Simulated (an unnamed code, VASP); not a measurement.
# Cross-check of AlN between VASP and the unnamed code, part 2 of 2

One calculation is typed for both programs; each brings its own data sets. How far apart do they land? The cell is taken from a series of runs on this material, whose earlier steps may have relaxed, scaled, displaced or heated it; both programs get it as it stands.

VASP 6.6.1 and the unnamed code.

So far: The starting structure; VASP: zone-centre phonons, LDA.

## Step 3: unnamed code: zone-centre phonons, LDA

Level of this step: the unnamed code beside VASP: Kohn-Sham DFT, plane waves, LDA (unnamed code).

Unnamed-code runs on norm-conserving files, of PseudoDojo where its log says so.

The same cell, functional (in two slightly different forms) and mesh now go to the unnamed code, which takes its cutoff from its data sets.

Input file input.yaml:

```yaml
crystal:
  lattice:
    - [-2.008779935, 0.0, 2.008779935]
    - [0.0, 2.008779935, 2.008779935]
    - [-2.008779935, 2.008779935, 0.0]
  atoms:
    - { symbol: Al, position: [0.5, 0.5, 0.5] }
    - { symbol: "N", position: [0.0, 0.0, 0.0] }
kpoints:
  mp_grid: { grid: [8, 8, 8] }
hamiltonian:
  xc: lda
  pseudopotentials: { kind: nc, accuracy: standard }
scf:
  occupations: { method: fixed }
output:
  eigenvalues: true
phonons:
  method: dfpt
  dielectric: true
  rigid_motions: translations
  qmesh: [4, 4, 4]
  temperatures: { t_max: 1000, t_step: 50 }
  qpath:
    path:
      - [[0.0, 0.0, 0.0], [0.0, 0.5, 0.5], [0.0, 0.625, 0.375]]
      - [[-0.375, 0.375, 0.0], [0.0, 0.0, 0.0], [0.0, 0.5, 0.0], [-0.25, 0.5, 0.25], [0.0, 0.5, 0.5]]
    npoints: 12
```

Run with:

```console
$ dft run input.yaml --threads 2 --pin off --max-ram 4096MiB --backend cpu --events-out ev --progress --plain --runs-dir out
```

Output:

```text
Engine: dft, aarch64-unknown-linux-gnu
Pseudopotentials: kind: nc
Pseudopotential: Al, nc, valence charge 3, recommended cutoff 598.650497 eV (normal), Al.nc.paw (PseudoDojo's, or run here from an input of PseudoDojo's; its table is named by hamiltonian.pseudopotentials.accuracy)
Pseudopotential: N, nc, valence charge 5, recommended cutoff 1142.878222 eV (normal), N.nc.paw (PseudoDojo's, or run here from an input of PseudoDojo's; its table is named by hamiltonian.pseudopotentials.accuracy)
Functional definition: SPW92
  exchange = slater_x
  correlation = pw_c
Crystal: 2 atoms, lattice volume = 16.212 Å³
Basis set: ecut = 1142.878222 eV, 1411 PW (Γ), exchange–correlation on 64×64×64 points (8 copies of the dense FFT grid, shifted against one another)
Bands: 8, of which v1, the nominal top of the filled ones, is band 4 counted from 1 (3 counted from 0)
Symmetry: 48 space group operations
k-points: 59 of 512 (irreducible under 8 space group operations, time reversal used)
Non-local potential: Al, projectors of the file, l = 0: 2, l = 1: 2, l = 2: 2
Non-local potential: N, projectors of the file, l = 0: 2, l = 1: 2
Initial density: superposition of atomic densities (chi_scale 0.1, normalization cell, long waves kept (reshape's long-wave potential 0.00 eV rms))
Initial wavefunctions: pseudopotential atomic-orbital guess
Functional: x = slater, c = lda
SCF iter   1: F=—  HF=-350.434827 eV  |F-HF|=—  |Δ(HF+E_count)|=         —  Δρ=1.42e-1  dr2=3.52e0  ethr=3.10e-3  ⟨swp⟩=5.3  Hψ=3268  notcnv=0  defer=100
preconditioner: auto → none  [insulator: Δε(μ)=6.727 eV  Ē_g=17.828 eV  n_scr=0 (ndim 8)  ℏωp=26.1 eV  f_vac=0.000  ε∞_Penn≈3.1]
SCF iter   2: F=—  HF=-349.398987 eV  |F-HF|=—  |Δ(HF+E_count)|=    1.04e0  Δρ=6.19e-2  dr2=3.23e-1  ethr=3.10e-3  ⟨swp⟩=3.0  Hψ=1506  notcnv=0  defer=110
SCF iter   3: F=—  HF=-349.306112 eV  |F-HF|=—  |Δ(HF+E_count)|=   9.29e-2  Δρ=1.90e-2  dr2=2.71e-2  ethr=3.10e-3  ⟨swp⟩=2.4  Hψ=867  notcnv=0  defer=101
SCF iter   4: F=—  HF=-349.299072 eV  |F-HF|=—  |Δ(HF+E_count)|=   7.04e-3  Δρ=6.94e-4  dr2=2.01e-5  ethr=3.39e-4  ⟨swp⟩=2.0  Hψ=598  notcnv=0  defer=112
SCF iter   5: F=—  HF=-349.299088 eV  |F-HF|=—  |Δ(HF+E_count)|=   1.61e-5  Δρ=1.42e-4  dr2=1.39e-6  ethr=2.51e-7  ⟨swp⟩=2.0  Hψ=708  notcnv=0  defer=112
SCF iter   6: F=—  HF=-349.299088 eV  |F-HF|=—  |Δ(HF+E_count)|=   1.85e-7  Δρ=5.31e-6  dr2=3.14e-9  ethr=1.73e-8  ⟨swp⟩=2.2  Hψ=674  notcnv=0  defer=25
SCF iter   7: F=-349.299088 eV  HF=-349.299088 eV  |F-HF|=4.13e-11  |Δ(HF+E_count)|=  1.64e-10  Δρ=6.52e-7  dr2=6.27e-11  ethr=1.25e-12  ⟨swp⟩=9.4  Hψ=3429  notcnv=0
SCF 1 converged in 7 iterations: F = -349.299088 eV  dr2 = 6.27e-11
DFPT response loops at Γ: preconditioner auto → none (the input reference at scf.mixing.eps_inf says where Resta's filter doesn't serve); β = 0.50; Broyden in place of MSR1
── the response to a field inside a basis, on 8×8×8 k-points: an SCF that follows is theirs, and a resumed run solves both again ──
Bands: 5, of which v1, the nominal top of the filled ones, is band 4 counted from 1 (3 counted from 0)
k-points: 60 of 512 (irreducible under 12 space group operations)
Initial density: handed on by an earlier stage of this run
Initial wavefunctions: pseudopotential atomic-orbital guess (no wavefunctions were taken with the density)
Eigensolver: Dense (60 Hₖ)
SCF iter   1: F=—  HF=-349.298655 eV  |F-HF|=—  |Δ(HF+E_count)|=         —  Δρ=8.26e-5  dr2=4.99e-7  ethr=1.00e-1
preconditioner: auto → none  [insulator: Δε(μ)=4.939 eV  Ē_g=13.735 eV  n_scr=0 (ndim 8)  ℏωp=26.1 eV  f_vac=0.001  ε∞_Penn≈4.6]
SCF iter   2: F=-349.298655 eV  HF=-349.298655 eV  |F-HF|=2.68e-8  |Δ(HF+E_count)|=   3.41e-8  Δρ=3.79e-5  dr2=6.27e-8  ethr=6.23e-9
SCF 1 converged in 2 iterations: F = -349.298655 eV  dr2 = 6.27e-8
DFPT response loops at Γ: mixed as the last ones told, above
NSCF: frozen V_eff on 29 k-points
NSCF: frozen V_eff on 576 k-points
DFPT response loops at q = (0, 0, 0.25) (fractional): mixed as the last ones told, above
NSCF: frozen V_eff on 300 k-points
DFPT response loops at q = (0, 0, -0.5) (fractional): mixed as the last ones told, above
NSCF: frozen V_eff on 328 k-points
DFPT response loops at q = (0, 0.25, 0.25) (fractional): mixed as the last ones told, above
NSCF: frozen V_eff on 1024 k-points
DFPT response loops at q = (0, 0.25, -0.5) (fractional): mixed as the last ones told, above
NSCF: frozen V_eff on 576 k-points
DFPT response loops at q = (0, 0.25, -0.25) (fractional): mixed as the last ones told, above
NSCF: frozen V_eff on 190 k-points
DFPT response loops at q = (0, -0.5, -0.5) (fractional): mixed as the last ones told, above
NSCF: frozen V_eff on 328 k-points
DFPT response loops at q = (0.25, -0.5, -0.25) (fractional): mixed as the last ones told, above
SCF converged after 7 iterations
Free energy (F): -349.299088 eV
Harris-Foulkes:  -349.299088 eV  (|F-HF|=4.13e-11)
Internal energy: -349.299088 eV  (E = F + TS)
E sigma→0 (E₀):  -349.299088 eV
Fermi energy:    11.173323 eV
--- Per-component energies (eV) ---
  E_band       = 38.273818
  E_kinetic    = 228.247006
  E_local      = -161.090528  (includes V_loc(G=0)·N_el)
  E_nonlocal   = -21.139350
  E_hartree    = 60.154925
  E_xc         = -117.523940
  E_vxc        = -128.053053  (∫ρ·V_xc dr)
  E_ewald      = -337.947201
  E_smearing   = -0.000000  (= −TS)
  E_closure    = 0.000000  (closes the sum)
  Σ components = -349.299088   (vs F -349.299088, Δ=0.00e0)
--- Band table (eV; the first three rows and the last of 59) ---
  k-point 0: bands = ["-6.3922", "11.1733", "11.1733", "11.1733", "17.2259", "23.3381", "23.3381", "23.3381"]
  k-point 1: bands = ["-6.0638", "9.6930", "10.9818", "10.9818", "18.0286", "22.1842", "23.7649", "23.7649"]
  k-point 2: bands = ["-5.1253", "6.8201", "10.5664", "10.5664", "18.2549", "22.3834", "23.5122", "23.5122"]
  k-point 58: bands = ["-1.9276", "3.6399", "8.3163", "8.3163", "15.8397", "16.4044", "25.2785", "28.4237"]
--- Phonons (Γ-DFPT): 2 representative perturbations + reference, on 59 of 512 k-points (Σ response iterations 5) ---
  k mesh reduced under 8 symmetry operations, with k and −k counted as one. Each operation leaves every solved perturbation unchanged. A smaller set is not considered because the run solves the response to a homogeneous field
  ASR residual: 3.146e-4 → 0.000e0 eV/Å²; symmetrization residual: 3.046e-7 eV/Å²
  ASR residual per site (eV/Å²): 4.59e-5 3.15e-4
  Γ frequencies (cm⁻¹): 0.00 0.00 0.00 470.67 470.67 470.67
  ε∞ (high-frequency dielectric tensor):
        4.985193    -0.000000    -0.000000
       -0.000000     4.985193    -0.000000
       -0.000000    -0.000000     4.985193
  ε⁰ (static dielectric tensor: ions relaxed, cell fixed):
       17.790458     0.000000    -0.000000
        0.000000    17.790458     0.000000
       -0.000000     0.000000    17.790458
  ε⁰ − ε∞ (ionic part):
       12.805265     0.000000    -0.000000
        0.000000    12.805265     0.000000
       -0.000000     0.000000    12.805265
  softest optical mode at Γ: 470.67 cm⁻¹; the repairs (sum rule, projections) moved no ω² at Γ by more than (2.48 cm⁻¹)²
  Born effective charges Z* (e; rows j = field, columns β = displacement):
    site 0:
         2.93552   -0.00000   -0.00000
         0.00000    2.93552   -0.00000
        -0.00000    0.00000    2.93552
    site 1:
        -2.93552    0.00000    0.00000
        -0.00000   -2.93552    0.00000
         0.00000   -0.00000   -2.93552
  Z* charge neutrality: 5.351e-5 e pre-enforcement
  solved inside a basis spanned on kpoints, on 8×8×8 k-points, its susceptibility summed on 14×14×14: ε∞ is read to err by 1.2e-2, Z* by 9.2e-3 e (field_mesh: kpoints solves on kpoints); Z* is corrected for what the basis lacks
  optical modes at Γ without the LO–TO term, one row a degenerate level:
      ω (cm⁻¹)  modes    IR ((D/Å)²/amu)
        470.67      3            64.6850
  optical modes at Γ + LO–TO along q̂ = [1.0000, 0.0000, 0.0000]:
      ω (cm⁻¹)  modes    IR ((D/Å)²/amu)
        470.67      2            43.1233
        889.13      1            21.5617
  optical modes at Γ + LO–TO along q̂ = [0.0000, 1.0000, 0.0000]:
      ω (cm⁻¹)  modes    IR ((D/Å)²/amu)
        470.67      2            43.1233
        889.13      1            21.5617
  optical modes at Γ + LO–TO along q̂ = [0.0000, 0.0000, 1.0000]:
      ω (cm⁻¹)  modes    IR ((D/Å)²/amu)
        470.67      2            43.1233
        889.13      1            21.5617
--- Phonons (arbitrary-q DFPT): 8 irreducible q on the 4×4×4 mesh ---
  q = [0.0000, 0.0000, 0.0000] (star 1, of the zone-centre solve; hermiticity 8.11e-8, symmetrization 2.13e-15): 0.00 0.00 0.00 470.67 470.67 470.67
  q = [0.0000, 0.0000, 0.2500] (star 8, 2 solved perturbations on 288 of 512 k-point pairs; hermiticity 4.37e-8, symmetrization 2.97e-12): 217.37 217.37 431.42 469.71 469.71 855.22
  q = [0.0000, 0.0000, -0.5000] (star 4, 2 solved perturbations on 150 of 512 k-point pairs; hermiticity 1.20e-10, symmetrization 6.01e-11): 306.40 306.40 453.92 453.92 681.82 758.88
  q = [0.0000, 0.2500, 0.2500] (star 6, 4 solved perturbations in 528 linear systems a pass and spin channel, the states on 164 of 512 k-point pairs; hermiticity 5.56e-8, symmetrization 1.93e-10): 273.27 273.27 383.02 527.83 527.83 788.54
  q = [0.0000, 0.2500, -0.5000] (star 24, 4 solved perturbations in 1600 linear systems a pass and spin channel, the states on 512 of 512 k-point pairs; hermiticity 2.50e-8, symmetrization 7.00e-12): 320.29 368.54 512.97 526.75 608.09 735.34
  q = [0.0000, 0.2500, -0.2500] (star 12, 4 solved perturbations in 904 linear systems a pass and spin channel, the states on 288 of 512 k-point pairs; hermiticity 6.85e-8, symmetrization 1.76e-10): 288.96 376.16 475.25 505.10 611.67 762.70
  q = [0.0000, -0.5000, -0.5000] (star 3, 4 solved perturbations in 308 linear systems a pass and spin channel, the states on 95 of 512 k-point pairs; hermiticity 5.82e-8, symmetrization 1.76e-11): 332.99 332.99 472.01 575.35 575.35 729.35
  q = [0.2500, -0.5000, -0.2500] (star 6, 4 solved perturbations in 502 linear systems a pass and spin channel, the states on 164 of 512 k-point pairs; hermiticity 5.52e-8, symmetrization 1.14e-10): 393.21 422.45 422.45 603.30 670.13 670.13
  sum rule: each row above includes the acoustic sum rule's correction from the zone centre's row sums; it moved no ω² by more than (2.47 cm⁻¹)²
  mesh force constants: q→R imaginary residual 1.66e-18; ASR residual 3.146e-4 → 0.000e0 eV/Å²; symmetrization residual 1.421e-14 eV/Å²
  interpolated dispersion: 75 rows × 6 modes
  density of states and harmonic sums: on the 28×28×28 q-mesh, interpolated from the force constants of a 4×4×4 supercell (with the dipole–dipole term)
  largest difference from the sums on the solved wave vectors: F 6.23e-3 eV, S 1.04e-5 and C_V 3.91e-6 eV/K
  zero-point energy: 0.184097 eV/cell   skipped modes (ω ≤ 0): 3   left out of the sums: 2.28e-5 of the cell's modes: C_V's classical limit lies that fraction below 3 k_B per atom; for a crystal, a wire or a layer, F and S can be off by more, and a phonons.interpolated_qmesh denser along its periods is the remedy for the sampling
```

Run time: 67 s. Hardware: 2 threads of Arm Neoverse V2, shared host.

Reading the cycles: dr2 is the Hartree energy of the density residual (eV), the measure of convergence; HF is the Harris–Foulkes estimate of the energy, which meets the free energy F at convergence.

## Step 4: Side by side

Known differences besides the potentials themselves: fixed occupations in the unnamed code, narrow Gaussian smearing in VASP; VASP's run holds the zone centre alone; VASP's response is taken on the typed mesh, the unnamed code refines its own for the field response alone; the cutoff is 1142.88 eV in the unnamed code and 600 eV in VASP; VASP's log shows a relativistic correction to its local exchange, the unnamed code's none. Total energies have different zeros and are not compared.

Compared:

| quantity | unnamed code | VASP | difference |
| --- | --- | --- | --- |
| ε∞ xx | 4.99 | 5.07 | -1.73 % |
| ε∞ yy | 4.99 | 5.07 | -1.73 % |
| ε∞ zz | 4.99 | 5.07 | -1.73 % |
| Born charge of Al1 (mean of the diagonal) (e) | 2.94 | 2.95 | -0.01 |
| Born charge of N2 (mean of the diagonal) (e) | -2.94 | -2.95 | +0.01 |
| optical mode 1 to 3 (cm⁻¹) | 470.7 | 477.6 | -1.45 % |

Modes are paired by rising frequency, not by their patterns, so a pair may set unlike modes beside each other; they are those without the splitting of longitudinal modes.

## Step 5: Outcome

| Property | Result |
| --- | --- |
| r.m.s. difference of the optical zone-centre modes, each program's sorted by frequency (zone-centre phonons, LDA) | 6.9 cm⁻¹ |
| difference in ε∞ xx (zone-centre phonons, LDA) | -1.7 % |

**Reading.** The r.m.s. difference of the optical zone-centre modes, each program's sorted by frequency is 6.9 cm⁻¹ (zone-centre phonons, LDA). Among the rows given in per cent, the largest difference of the zone-centre phonons, LDA pair is in ε∞ xx, -1.7 %. Such differences can come from data sets, numerical settings and the points named under the comparisons, not from the functional's error against experiment.

[Lines on the potential files, build, host, timing and source positions are cut from VASP's logs without a mark.]

[Logs are printed without paths, hosts, clocks, repeated set-up lines and the standing remarks that a program may print on its own settings, such as how far it seeks lower states.]

[Hosts, paths, dates, database ids (printed as entryN), source tags and the programs' standing remarks are cut or masked in the printed files.]

[VASP runs that did not converge can be left out without a line of their own.]
